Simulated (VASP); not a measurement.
# Li2HfN2 (P-3m1) in VASP: notebook

The runs below take Li2HfN2 through single point, with PBEsol.

Program: VASP 6.6.1. These are calculated values, not measurements. Logs are shortened: lines on timing, memory, paths and dates and some standing lists are left out, and cuts for length are marked.

## 1. The cell of the first run

Symmetry: P-3m1, No. 164, trigonal system. The conventional cell has a = 3.172 Å, b = 3.172 Å, c = 5.424 Å, α = 90.00°, β = 90.00°, γ = 120.00°. Li (site symmetry 3m) has 4 N at 2.03 to 2.15 Å and 3 Li at 2.23 Å within 2.7 Å. Within 2.9 Å of Hf (site symmetry -3m) lie 6 N at 2.19 Å and 6 Li at 2.77 Å. Within 2.7 Å of N (site symmetry 3m) lie 4 Li at 2.03 to 2.15 Å and 3 Hf at 2.19 Å.

## 2. Single point, PBEsol

The input, INCAR:

```
SYSTEM = Li2HfN2
PREC = Accurate ; ENCUT = 520
EDIFF = 1E-6 ; ISMEAR = 0
SIGMA = 0.05 ; LREAL = .FALSE.
LASPH = .TRUE. ; NELM = 80
ALGO = Normal ; ISIF = 2
LWAVE = .FALSE. ; LCHARG = .FALSE.
GGA = PS ; NBANDS = 21
```

The input, KPOINTS:

```
regular mesh
0
G
  12 12 4
  0 0 0
```

The input, POSCAR:

```
Li2HfN2
1.0
    3.1723776000      0.0000000000      0.0000000000
   -1.5861888000      2.7473614000      0.0000000000
    0.0000000000      0.0000000000      5.4236000000
Li Hf N
2 1 2
Direct
    0.6666666667      0.3333333333      0.3827900000
    0.3333333333      0.6666666667      0.6172100000
    0.0000000000      0.0000000000      0.0000000000
    0.6666666667      0.3333333333      0.7793800000
    0.3333333333      0.6666666667      0.2206200000
```

Potentials or basis: VASP PAW PBE potentials, release 64 (Li_sv, Hf_pv, N).

On the command line:

```bash
> cat potpaw_PBE.64/Li_sv/POTCAR potpaw_PBE.64/Hf_pv/POTCAR potpaw_PBE.64/N/POTCAR > POTCAR
> mpirun -np 1 vasp_std > vasp.out
```

OUTCAR:

```text
SYSTEM = Li2HfN2
   PREC = Accurate
   ENCUT = 520
   EDIFF = 1E-6
   ISMEAR = 0
   LREAL = .FALSE.
   LASPH = .TRUE.
   NELM = 80
   ISIF = 2
   GGA = PS

 ion  position               nearest neighbor table
   1  0.667  0.333  0.383-   5 2.03   5 2.03   5 2.03   4 2.15   2 2.23   2 2.23   2 2.23   3 2.77
                             3 2.77   3 2.77
   2  0.333  0.667  0.617-   4 2.03   4 2.03   4 2.03   5 2.15   1 2.23   1 2.23   1 2.23   3 2.77
                             3 2.77   3 2.77
   3  0.000  0.000  0.000-   4 2.19   5 2.19   4 2.19   5 2.19   4 2.19   5 2.19   1 2.77   2 2.77
                             2 2.77   1 2.77   1 2.77   2 2.77
   4  0.667  0.333  0.779-   2 2.03   2 2.03   2 2.03   1 2.15   3 2.19   3 2.19   3 2.19
   5  0.333  0.667  0.221-   1 2.03   1 2.03   1 2.03   2 2.15   3 2.19   3 2.19   3 2.19

  LATTYP: Found a hexagonal cell.
 ALAT       =     3.1723776000
 C/A-ratio  =     1.7096325482

  Lattice vectors:

 A1 = (   3.1723776000,   0.0000000000,   0.0000000000)
 A2 = (  -1.5861888000,   2.7473614000,   0.0000000000)
 A3 = (   0.0000000000,   0.0000000000,   5.4236000000)

Analysis of symmetry for initial positions (statically):
=====================================================================
 Subroutine PRICEL returns:
 Original cell was already a primitive cell.

 Routine SETGRP: Setting up the symmetry group for a
 hexagonal supercell.

 Subroutine GETGRP returns: Found 12 space group operations
 (whereof 12 operations were pure point group operations)
 out of a pool of 24 trial point group operations.

The static configuration has the point symmetry D_3d.

Analysis of symmetry for dynamics (positions and initial velocities):
=====================================================================
 Subroutine PRICEL returns:
 Original cell was already a primitive cell.

 Routine SETGRP: Setting up the symmetry group for a
 hexagonal supercell.

 Subroutine GETGRP returns: Found 12 space group operations
 (whereof 12 operations were pure point group operations)
 out of a pool of 24 trial point group operations.

The dynamic configuration has the point symmetry D_3d.

 Subroutine INISYM returns: Found 12 space group operations
 (whereof 12 operations are pure point group operations),
 and found     1 'primitive' translations

----------------------------------------------------------------------------------------

                                     Primitive cell

  volume of cell :      47.2703

  direct lattice vectors                    reciprocal lattice vectors
     3.172377600  0.000000000  0.000000000     0.315220988  0.181992802  0.000000000
    -1.586188800  2.747361400  0.000000000     0.000000000  0.363985605  0.000000000
     0.000000000  0.000000000  5.423600000     0.000000000  0.000000000  0.184379379

  length of vectors
     3.172377600  3.172379166  5.423600000     0.363985784  0.363985605  0.184379379

  position of ions in fractional coordinates (direct lattice)
     0.666666667  0.333333333  0.382790000
     0.333333333  0.666666667  0.617210000
     0.000000000  0.000000000  0.000000000
     0.666666667  0.333333333  0.779380000
     0.333333333  0.666666667  0.220620000

  ion indices of the primitive-cell ions
   primitive index   ion index
                 1           1
                 2           2
                 3           3
                 4           4
                 5           5

----------------------------------------------------------------------------------------

 KPOINTS: regular mesh

Automatic generation of k-mesh.
 Grid dimensions read from file:
 generate k-points for:   12   12    4

 Generating k-lattice:

  Cartesian coordinates                     Fractional coordinates (reciprocal lattice)
     0.026268416  0.015166067  0.000000000     0.083333333  0.000000000  0.000000000
     0.000000000  0.030332134  0.000000000     0.000000000  0.083333333  0.000000000
     0.000000000  0.000000000  0.046094845     0.000000000  0.000000000  0.250000000

  Length of vectors
     0.030332149  0.030332134  0.046094845

  Shift w.r.t. Gamma in fractional coordinates (k-lattice)
     0.000000000  0.000000000  0.000000000

 Subroutine IBZKPT returns following result:
 ===========================================

 Found     69 irreducible k-points:

 Following reciprocal coordinates:
            Coordinates               Weight
  0.000000  0.000000  0.000000      1.000000
  0.083333  0.000000  0.000000      6.000000
  0.166667  0.000000  0.000000      6.000000
  0.250000  0.000000  0.000000      6.000000
  0.333333  0.000000  0.000000      6.000000
  0.416667 -0.000000  0.000000      6.000000
[... 16 lines left out ...]
  0.166667  0.000000  0.250000      6.000000
  0.000000  0.166667  0.250000      6.000000
 [... further k-points ...]
   k-points           NKPTS =     69   k-points in BZ     NKDIM =     69   number of bands    NBANDS=     21
   number of dos      NEDOS =    301   number of ions     NIONS =      5
   total plane-waves  NPLWV =  23040
   dimension x,y,z NGX =    24 NGY =   24 NGZ =   40
   dimension x,y,z NGXF=    48 NGYF=   48 NGZF=   80
   ions per type =               2   1   2
   NGX,Y,Z   is equivalent  to a cutoff of  12.58, 12.58, 12.26 a.u.
   NGXF,Y,Z  is equivalent  to a cutoff of  25.15, 25.15, 24.52 a.u.
 SYSTEM =  Li2HfN2
   PREC   = accura    normal or accurate (medium, high low for compatibility)
   ISTART =      0    job   : 0-new  1-cont  2-samecut
   ICHARG =      2    charge: 1-file 2-atom 10-const
   ISPIN  =      1    spin polarized calculation?
   LNONCOLLINEAR =      F non collinear calculations
   LSORBIT =      F    spin-orbit coupling
   LASPH  =      T    aspherical Exc in radial PAW
   ENCUT  =  520.0 eV  38.22 Ry    6.18 a.u.   5.90  5.90 10.08*2*pi/ulx,y,z
   NELM   =     80;   NELMIN=  2; NELMDL= -5     # of ELM steps
   EDIFF  = 0.1E-05   stopping-criterion for ELM
   LREAL  =      F    real-space projection
   EDIFFG = 0.1E-04   stopping-criterion for IOM
   NSW    =      0    number of steps for IOM
   IBRION =     -1    ionic relax: 0-MD 1-quasi-New 2-CG
   NFREE  =      0    steps in history (QN), initial steepest desc. (CG)
   ISIF   =      2    stress and relaxation
   ISYM   =      2    0-nonsym 1-usesym 2-fastsym
   POTIM  = 0.5000    time-step for ionic-motion
   TEBEG  =    0.0;   TEEND  =   0.0 temperature during run
   PSTRESS=    0.0 pullay stress
   NELECT =      26.0000    total number of electrons
   NUPDOWN=      -1.0000    fix difference up-down
   EMIN   =  10.00;   EMAX   =-10.00  energy-range for DOS
   EFERMI =   0.00;   METHOD = LEGACY
   ISMEAR =     0;   SIGMA  =   0.05  broadening in eV -4-tet -1-fermi 0-gaus
   EFERMI_NEDOS =   21; number of points for ismear=-14 and -15
   IALGO  =     38    algorithm
   IMIX   =      4    mixing-type and parameters
     AMIX     =   0.40;   BMIX     =  1.00
     AMIX_MAG =   1.60;   BMIX_MAG =  1.00
  volume/ion in A,a.u.               =       9.45        63.80
  Fermi-wavevector in a.u.,A,eV,Ry     =   1.341333  2.534751 24.479240  1.799173
  Thomas-Fermi vector in A             =   2.469575
   LORBIT       =      0    0 simple, 1 ext, 2 COOP (PROOUT), +10 PAW based schemes
   GGA     = PS    functional components
   LHFCALC =     F    Hartree Fock is set to
   AEXX    =    0.0000 exact exchange contribution
   IVDW    =     0    specifies the selected vdW correction
   LEPSILON=     F    determine dielectric tensor
   LRPA    =     F    only Hartree local field effects (RPA)
 non-spin polarized calculation
 Gauss-broadening in eV      SIGMA  =   0.05
  energy-cutoff  :      520.00
  volume of cell :       47.27
 maximum number of plane-waves:      1290
   NGX = 11   NGY = 11   NGZ = 21

 number of electron      26.0000006 magnetization

 Free energy of the ion-electron system (eV)
  ---------------------------------------------------
  ext. energy  EPLUGINS =         0.00000000
  ---------------------------------------------------
  free energy    TOTEN  =       -38.08433470 eV

  energy without entropy =      -38.08433470  energy(sigma->0) =      -38.08433470

 E-fermi :   4.9200     XC(G=0): -11.4491

 val. band max:        4.5497758339   @ k =   0.0000   0.0000   0.0000
 cond. band min:       6.3323707549   @ k =   0.5000   0.0000   0.5000
 fundamental gap:      1.7825949210
 Fermi energy:         4.9200482800

 k-point     1 :       0.0000    0.0000    0.0000
  band No.  band energies     occupation
      1     -39.2088      2.00000
      2     -38.9791      2.00000
      3     -25.0526      2.00000
      4     -24.5695      2.00000
      5     -24.5695      2.00000
      6      -9.6829      2.00000
[... 13 lines left out ...]
     20      12.5443      0.00000
     21      13.6673      0.00000

 k-point     2 :       0.0833    0.0000    0.0000
  band No.  band energies     occupation
      1     -39.2044      2.00000
      2     -38.9816      2.00000
      3     -25.0412      2.00000
      4     -24.6272      2.00000
      5     -24.5813      2.00000
      6      -9.5623      2.00000
[... 13 lines left out ...]
     20      13.1907      0.00000
     21      13.6618      0.00000

 k-point     3 :       0.1667    0.0000    0.0000
  band No.  band energies     occupation
      1     -39.1918      2.00000
      2     -38.9893      2.00000
      3     -25.0100      2.00000
      4     -24.7811      2.00000
      5     -24.6133      2.00000
      6      -9.2359      2.00000
[... 13 lines left out ...]
     20      13.5622      0.00000
     21      14.5139      0.00000
[... 457 lines left out ...]
 k-point    23 :       0.1667    0.0000    0.2500
  band No.  band energies     occupation
      1     -39.1921      2.00000
      2     -38.9891      2.00000
      3     -25.0098      2.00000
      4     -24.7812      2.00000
      5     -24.6133      2.00000
      6      -9.2079      2.00000
[... 13 lines left out ...]
     20      13.5354      0.00000
     21      14.1692      0.00000

 k-point    24 :       0.0000    0.1667    0.2500
  band No.  band energies     occupation
      1     -39.1922      2.00000
      2     -38.9890      2.00000
      3     -25.0098      2.00000
      4     -24.7812      2.00000
      5     -24.6133      2.00000
      6      -9.2114      2.00000
[... 13 lines left out ...]
     20      12.8314      0.00000
     21      14.3512      0.00000

 [... further k-points ...]

------------------------ aborting loop because EDIFF is reached ----------------------------------------

  FORCE on cell =-STRESS in cart. coord.  units (eV):
  Direction    XX          YY          ZZ          XY          YZ          ZX
  --------------------------------------------------------------------------------------
  -------------------------------------------------------------------------------------
  Total        2.4102998      2.4103030      0.7519783     -0.0000000      0.0000000     -0.0000000
  in kB       81.6945962     81.6947037     25.4875185     -0.0000000      0.0000000     -0.0000000
  external PRESSURE =      62.9589395 kB  Pullay stress =       0.0000000 kB

 VOLUME and BASIS-vectors are now :
 -----------------------------------------------------------------------------
  energy-cutoff  :      520.00
  volume of cell :       47.27
      direct lattice vectors                 reciprocal lattice vectors
     3.172377600  0.000000000  0.000000000     0.315220988  0.181992802  0.000000000
    -1.586188800  2.747361400  0.000000000     0.000000000  0.363985605  0.000000000
     0.000000000  0.000000000  5.423600000     0.000000000  0.000000000  0.184379379

 POSITION                                       TOTAL-FORCE (eV/Angst)
 -----------------------------------------------------------------------------------
      1.58619      0.91579      2.07610        -0.000000      0.000000     -0.036633
     -0.00000      1.83157      3.34750         0.000000      0.000000      0.036633
      0.00000      0.00000      0.00000         0.000000      0.000000      0.000000
      1.58619      0.91579      4.22705        -0.000000     -0.000000     -0.219000
     -0.00000      1.83157      1.19655         0.000000     -0.000000      0.219000
 -----------------------------------------------------------------------------------
    total drift:                                0.000000      0.000000      0.000000

  FREE ENERGIE OF THE ION-ELECTRON SYSTEM (eV)
  ---------------------------------------------------
  free  energy   TOTEN  =       -38.0843346996 eV

  energy  without entropy=      -38.0843346996  energy(sigma->0) =      -38.08433470
```

Run time: 72 s. Hardware: 1 thread of Intel Xeon Platinum 8375C at 2.90GHz (Ice Lake), shared host; peak memory 0.2 GiB.

What came out:

| Item | Value |
| --- | --- |
| Free energy | -38.0843 eV |
| Largest force | 0.219 eV/Å |
| Band gap on the k mesh | 1.78 eV, indirect (least direct gap 2.58 eV) |

Forces on the atoms (eV/Å):
```
Li   0.000  0.000 -0.037
Li   0.000  0.000  0.037
Hf   0.000  0.000  0.000
N    0.000  0.000 -0.219
N    0.000  0.000  0.219
```

Caveat: the cutoff is under 1.25 times the usual one of these potentials, so pressure, stress and relaxed cells hold a basis-set (Pulay) error; the PAW data sets were made with another functional, which shifts forces and pressure a little; spin-orbit coupling is left out, which moves the levels of the heavy elements. A hybrid or GW would open this gap; PBEsol tends to underestimate it.

## 3. Single point, PBEsol

This run uses another cell than the first one, of 9.65 Å³/atom, 1.021 times its volume.

The input, INCAR:

```
PREC     = Accurate       # precision mode
ENCUT    = 520            # plane-wave cutoff, eV
EDIFF    = 1E-6           # SCF threshold, eV
ISMEAR   = 0              # smearing method
SIGMA    = 0.05           # smearing width, eV
LREAL    = False          # projectors in reciprocal space
LASPH    = True           # aspherical terms in the spheres
NELM     = 100            # most SCF steps
ALGO     = Normal         # electronic algorithm
ISIF     = 2              # what is computed and relaxed
LWAVE    = False          # write WAVECAR
LCHARG   = True           # write CHGCAR
GGA      = PS             # functional
LELF     = True           # ELF
LVHAR    = True         
NBANDS   = 21             # bands
```

The input, KPOINTS:

```
regular mesh
0
Gamma
  12 12 4
```

Changes to POSCAR since step 2:

```diff
@@ -2,4 +2,4 @@
 1.0
-    3.1723776000      0.0000000000      0.0000000000
-   -1.5861888000      2.7473614000      0.0000000000
+    3.2047488000      0.0000000000      0.0000000000
+   -1.6023744000      2.7753957000      0.0000000000
     0.0000000000      0.0000000000      5.4236000000
```

Potentials or basis: VASP PAW PBE potentials, release 64 (Li_sv, Hf_pv, N).

On the command line:

```bash
> cat potpaw_PBE.64/Li_sv/POTCAR potpaw_PBE.64/Hf_pv/POTCAR potpaw_PBE.64/N/POTCAR > POTCAR
> mpirun -np 1 vasp_std > vasp.out
```

Wall time 74 s (1 thread of Intel Xeon Platinum 8375C at 2.90GHz (Ice Lake), shared host); peak memory 0.2 GiB.

It converged, with:

- Free energy: -38.1184 eV
- Largest force: 0.060 eV/Å
- Band gap on the k mesh: 1.82 eV, indirect (least direct gap 2.62 eV)

Forces on the atoms (eV/Å):
```
Li   0.000  0.000 -0.038
Li   0.000  0.000  0.038
Hf   0.000  0.000  0.000
N    0.000  0.000 -0.060
N    0.000  0.000  0.060
```

Levels at points of the mesh, in eV from the valence-band top:
```
           k point  band 9  band 10  band 11  band 12  band 13  band 14  band 15  band 16  band 17  band 18
(0.00, 0.00, 0.00)   -2.89    -2.89    -0.48     0.00     0.00     3.56     3.56     3.91     4.74     7.58
(0.50, 0.00, 0.00)   -3.19    -2.69    -2.59    -1.44    -1.21     2.02     5.85     6.41     6.90     8.47
(0.00, 0.00, 0.50)   -2.82    -2.82    -2.14    -0.19    -0.19     3.47     3.47     4.48     6.35     7.22
(0.50, 0.00, 0.50)   -3.24    -2.85    -2.83    -0.94    -0.80     1.82     4.47     6.18     6.39     8.26
```

Caveat: the cutoff is under 1.25 times the usual one of these potentials, so pressure, stress and relaxed cells hold a basis-set (Pulay) error; the PAW data sets were made with another functional, which shifts forces and pressure a little; spin-orbit coupling is left out, which moves the levels of the heavy elements.
